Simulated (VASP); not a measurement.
# BP in VASP: further runs, part 2 of 2

VASP 6.6.1. The steps go on from the part before.

**4. Single point, r2SCAN (equal xy, yz and zx engineering shears of -0.5 %)**

POSCAR

```
BP
1.0
   -0.0113412880      2.2625869604      2.2625869604
    2.2625869604     -0.0113412880      2.2625869604
    2.2625869604      2.2625869604     -0.0113412880
B P
1 1
Direct
    0.0001978382      0.0001978382      0.0001978382
    0.7498021618      0.7498021618      0.7498021618
```

INCAR.step1

```
PREC     = Accurate       # precision mode
ENCUT    = 550            # plane-wave cutoff, eV
ISMEAR   = 0              # smearing method
SIGMA    = 0.01           # smearing width, eV
LREAL    = False          # projectors in reciprocal space
LASPH    = True           # aspherical terms in the spheres
NELM     = 120            # most SCF steps
NBANDS   = 11             # bands
GGA      = PE             # functional
ALGO     = Normal         # electronic algorithm
EDIFF    = 1E-5           # SCF threshold, eV
LWAVE    = True           # write WAVECAR
LCHARG   = False          # write CHGCAR
GGA_COMPAT= False
```

INCAR.step2

```
PREC     = Accurate       # precision mode
ENCUT    = 550            # plane-wave cutoff, eV
EDIFF    = 1E-6           # SCF threshold, eV
ISMEAR   = 0              # smearing method
SIGMA    = 0.01           # smearing width, eV
LREAL    = False          # projectors in reciprocal space
LASPH    = True           # aspherical terms in the spheres
NELM     = 120            # most SCF steps
ALGO     = Normal         # electronic algorithm
ISIF     = 2              # what is computed and relaxed
LWAVE    = False          # write WAVECAR
LCHARG   = False          # write CHGCAR
METAGGA  = R2SCAN         # meta-GGA
LMIXTAU  = True         
NBANDS   = 11             # bands
ISTART   = 1            
GGA_COMPAT= False
```

KPOINTS

```
regular mesh
0
Gamma
  8 8 8
```

Potentials or basis: VASP PAW PBE potentials, release 64 (B, P).

Launch:

```sh
$ cat potpaw_PBE.64/B/POTCAR potpaw_PBE.64/P/POTCAR > POTCAR
$ cp INCAR.step1 INCAR
$ mpirun -np 1 vasp_std > vasp.out
$ cp INCAR.step2 INCAR
$ mpirun -np 1 vasp_std > vasp.out
```

OUTCAR:

```text
PREC = Accurate
   ENCUT = 550
   EDIFF = 1E-6
   ISMEAR = 0
   LREAL = False
   LASPH = True
   NELM = 120
   ISIF = 2
   METAGGA = R2SCAN
   ISTART = 1

 ion  position               nearest neighbor table
   1  0.000  0.000  0.000-   2 1.96   2 1.97   2 1.97   2 1.97
   2  0.750  0.750  0.750-   1 1.96   1 1.97   1 1.97   1 1.97

  LATTYP: Found a trigonal (rhomboedric) cell.
 ALAT       =     3.1998012644
 COS(alpha) =     0.4949812504

  Lattice vectors:

 A1 = (  -0.0113412880,   2.2625869604,   2.2625869604)
 A2 = (   2.2625869604,  -0.0113412880,   2.2625869604)
 A3 = (   2.2625869604,   2.2625869604,  -0.0113412880)

Analysis of symmetry for initial positions (statically):
=====================================================================
 Subroutine PRICEL returns:
 Original cell was already a primitive cell.

 Routine SETGRP: Setting up the symmetry group for a
 trigonal (rhombohedral) supercell.

 Subroutine GETGRP returns: Found  6 space group operations
 (whereof  6 operations were pure point group operations)
 out of a pool of 12 trial point group operations.

The static configuration has the point symmetry C_3v.

Analysis of symmetry for dynamics (positions and initial velocities):
=====================================================================
 Subroutine PRICEL returns:
 Original cell was already a primitive cell.

 Routine SETGRP: Setting up the symmetry group for a
 trigonal (rhombohedral) supercell.

 Subroutine GETGRP returns: Found  6 space group operations
 (whereof  6 operations were pure point group operations)
 out of a pool of 12 trial point group operations.

The dynamic configuration has the point symmetry C_3v.

 Subroutine INISYM returns: Found  6 space group operations
 (whereof  6 operations are pure point group operations),
 and found     1 'primitive' translations

----------------------------------------------------------------------------------------

                                     Primitive cell

  volume of cell :      23.3399

[... 117 lines left out ...]
   LEPSILON=     F    determine dielectric tensor
   LRPA    =     F    only Hartree local field effects (RPA)
 non-spin polarized calculation
 Gauss-broadening in eV      SIGMA  =   0.01
  energy-cutoff  :      550.00
  volume of cell :       23.34
 maximum number of plane-waves:       700
   NGX = 13   NGY = 13   NGZ = 13

 number of electron       8.0000000 magnetization

 Free energy of the ion-electron system (eV)
  ---------------------------------------------------
  ext. energy  EPLUGINS =         0.00000000
  ---------------------------------------------------
  free energy    TOTEN  =       -17.30945576 eV

  energy without entropy =      -17.30945576  energy(sigma->0) =      -17.30945576

 E-fermi :   7.5538     XC(G=0): -11.5050

 val. band max:        7.4434394176   @ k =   0.0000   0.0000   0.0000
 cond. band min:       8.8756965856   @ k =   0.3750   0.3750  -0.0000
 fundamental gap:      1.4322571680
 Fermi energy:         7.5537539985

 k-point     1 :       0.0000    0.0000    0.0000
  band No.  band energies     occupation
      1      -8.8671      2.00000
      2       7.3802      2.00000
      3       7.3802      2.00000
      4       7.4434      2.00000
      5      10.9999      0.00000
      6      10.9999      0.00000
      7      11.1275      0.00000
      8      15.4320      0.00000
      9      19.8142      0.00000
     10      20.0514      0.00000
     11      20.0514      0.00000
[... 309 lines left out ...]
 k-point    24 :       0.3750    0.1250    0.1250
  band No.  band energies     occupation
      1      -7.0454      2.00000
      2       1.3934      2.00000
      3       4.2059      2.00000
      4       6.1825      2.00000
      5      12.2580      0.00000
      6      12.6784      0.00000
      7      13.4929      0.00000
      8      16.9121      0.00000
      9      17.7654      0.00000
     10      21.6077      0.00000
     11      23.2476      0.00000

 [... further k-points ...]

------------------------ aborting loop because EDIFF is reached ----------------------------------------

  FORCE on cell =-STRESS in cart. coord.  units (eV):
  Direction    XX          YY          ZZ          XY          YZ          ZX
  --------------------------------------------------------------------------------------
  -------------------------------------------------------------------------------------
  Total       -0.0711539     -0.0711539     -0.0711539      0.1441527      0.1441527      0.1441527
  in kB       -4.8843902     -4.8843902     -4.8843902      9.8954272      9.8954272      9.8954272
  external PRESSURE =      -4.8843902 kB  Pullay stress =       0.0000000 kB

 VOLUME and BASIS-vectors are now :
 -----------------------------------------------------------------------------
  energy-cutoff  :      550.00
  volume of cell :       23.34
      direct lattice vectors                 reciprocal lattice vectors
    -0.011341288  2.262586960  2.262586960    -0.219331335  0.220436279  0.220436279
     2.262586960 -0.011341288  2.262586960     0.220436279 -0.219331335  0.220436279
     2.262586960  2.262586960 -0.011341288     0.220436279  0.220436279 -0.219331335

 POSITION                                       TOTAL-FORCE (eV/Angst)
 -----------------------------------------------------------------------------------
      0.00089      0.00089      0.00089        -0.000572     -0.000572     -0.000572
      3.38448      3.38448      3.38448         0.000572      0.000572      0.000572
 -----------------------------------------------------------------------------------
    total drift:                               -0.000004     -0.000004     -0.000004

  FREE ENERGIE OF THE ION-ELECTRON SYSTEM (eV)
  ---------------------------------------------------
  free  energy   TOTEN  =       -17.3094557646 eV

  energy  without entropy=      -17.3094557646  energy(sigma->0) =      -17.30945576
```

OUTCAR.step1:

```text
PREC = Accurate
   ENCUT = 550
   ISMEAR = 0
   LREAL = False
   LASPH = True
[... 558 lines left out ...]
      0.00089      0.00089      0.00089         0.003217      0.003217      0.003217
      3.38448      3.38448      3.38448        -0.003217     -0.003217     -0.003217
 -----------------------------------------------------------------------------------
    total drift:                                0.000014      0.000014      0.000014

  FREE ENERGIE OF THE ION-ELECTRON SYSTEM (eV)
  ---------------------------------------------------
  free  energy   TOTEN  =       -12.9280347579 eV

  energy  without entropy=      -12.9280347579  energy(sigma->0) =      -12.92803476
```

Run time: 63 s. Hardware: 1 thread of Intel Xeon 8481C, shared host; peak memory 0.14 GiB.

Results:

- Free energy: -17.3095 eV
- Pressure: -0.5 GPa
- Band gap on the k mesh: 1.43 eV (least direct gap 3.56 eV)

Levels at points of the mesh, in eV from the valence-band top:
| k point | band 1 | band 2 | band 3 | band 4 | band 5 | band 6 | band 7 | band 8 |
| --- | --- | --- | --- | --- | --- | --- | --- | --- |
| (0.00, 0.00, 0.00) | -16.31 | -0.06 | -0.06 | 0.00 | 3.56 | 3.56 | 3.68 | 7.99 |
| (0.50, 0.00, 0.00) | -12.84 | -9.55 | -1.90 | -1.88 | 4.14 | 4.97 | 5.04 | 10.90 |
| (0.50, 0.50, 0.00) | -11.14 | -9.17 | -4.43 | -4.35 | 1.49 | 1.87 | 13.01 | 13.05 |
| (0.50, 0.50, 0.50) | -12.75 | -9.54 | -1.96 | -1.96 | 3.99 | 4.94 | 4.94 | 10.82 |

Caveat: the cell differs from its parent crystal (equal xy, yz and zx engineering shears of -0.5 %); the PAW data sets were made with another functional, which shifts forces and pressure a little. A k mesh can miss the band edges.

**5. Overview**

```csv
cell,gap on the mesh (eV),pressure (GPa)
"a = 3.208 Å, angles 60.0°, 2 atoms, atomic positions A",1.48,-0.5
"a = 3.224 Å, angles 60.0°, 2 atoms, atomic positions A",1.49,-2.9
"a = 3.200 Å, angles 60.3°, 2 atoms, atomic positions B",1.43,-0.5
```

Alike in all rows: task single point; level r2SCAN; potentials or basis VASP PAW PBE potentials, release 64 (B, P); no spin polarisation; k mesh 8 × 8 × 8; cutoff (eV) 550; smearing gaussian 0.01 eV.

Caveats: the PAW data sets were made with another functional, which shifts forces and pressure a little.

Absolute energies hang on the potentials; compare differences alone.
